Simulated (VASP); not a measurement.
A run of VASP 6.6.1:

The input INCAR:

```
  PREC = Accurate
  ENCUT = 520
  EDIFF = 1E-7
  ISMEAR = -1
  SIGMA = 0.05
  LREAL = F
  LASPH = T
  NELM = 80
  ALGO = Normal
  ISIF = 2
  LWAVE = F
  LCHARG = F
  LMAXMIX = 4
  METAGGA = RSCAN
  LMIXTAU = T
```

The input KPOINTS:

```
regular mesh
0
Gamma
  8 7 4
```

The input POSCAR:

```
TiNCl
1.0
    3.2580000000      0.0000000000      0.0000000000
    0.0000000000      3.9370000000      0.0000000000
    0.0000000000      0.0000000000      7.8030000000
Ti Cl N
2 2 2
Direct
    0.5000000000      0.0000000000      0.9000000000
    0.0000000000      0.5000000000      0.1000000000
    0.0000000000      0.0000000000      0.6700000000
    0.5000000000      0.5000000000      0.3300000000
    0.0000000000      0.0000000000      0.0500000000
    0.5000000000      0.5000000000      0.9500000000
```

KPOINTS_OPT

```
path GXSYGZURTZ,YT,UX,SR
20
line-mode
reciprocal
 0.0000000000  0.0000000000  0.0000000000  G
 0.5000000000  0.0000000000  0.0000000000  X

 0.5000000000  0.0000000000  0.0000000000  X
 0.5000000000  0.5000000000  0.0000000000  S

 0.5000000000  0.5000000000  0.0000000000  S
 0.0000000000  0.5000000000  0.0000000000  Y

 0.0000000000  0.5000000000  0.0000000000  Y
 0.0000000000  0.0000000000  0.0000000000  G

 0.0000000000  0.0000000000  0.0000000000  G
 0.0000000000  0.0000000000  0.5000000000  Z

 0.0000000000  0.0000000000  0.5000000000  Z
 0.5000000000  0.0000000000  0.5000000000  U

 0.5000000000  0.0000000000  0.5000000000  U
 0.5000000000  0.5000000000  0.5000000000  R

 0.5000000000  0.5000000000  0.5000000000  R
 0.0000000000  0.5000000000  0.5000000000  T

 0.0000000000  0.5000000000  0.5000000000  T
 0.0000000000  0.0000000000  0.5000000000  Z

 0.0000000000  0.5000000000  0.0000000000  Y
 0.0000000000  0.5000000000  0.5000000000  T

 0.5000000000  0.0000000000  0.5000000000  U
 0.5000000000  0.0000000000  0.0000000000  X

 0.5000000000  0.5000000000  0.0000000000  S
 0.5000000000  0.5000000000  0.5000000000  R
```

Potentials or basis: VASP PAW PBE potentials, release 64 (Ti_sv, Cl, N).

The run is started by

```sh
$ cat potpaw_PBE.64/Ti_sv/POTCAR potpaw_PBE.64/Cl/POTCAR potpaw_PBE.64/N/POTCAR > POTCAR
$ mpirun -np 1 vasp_std > vasp.out
```

Hardware: 1 thread of Intel(R) Xeon(R) 6975P-C (Granite Rapids) (shared host).

Problem. How long does it take, and how much memory?

Solution. It took 13 min on 1 thread of Intel(R) Xeon(R) 6975P-C (Granite Rapids) (shared host), peak memory 0.37 GiB. Counts: scf iterations 68, k points 60.
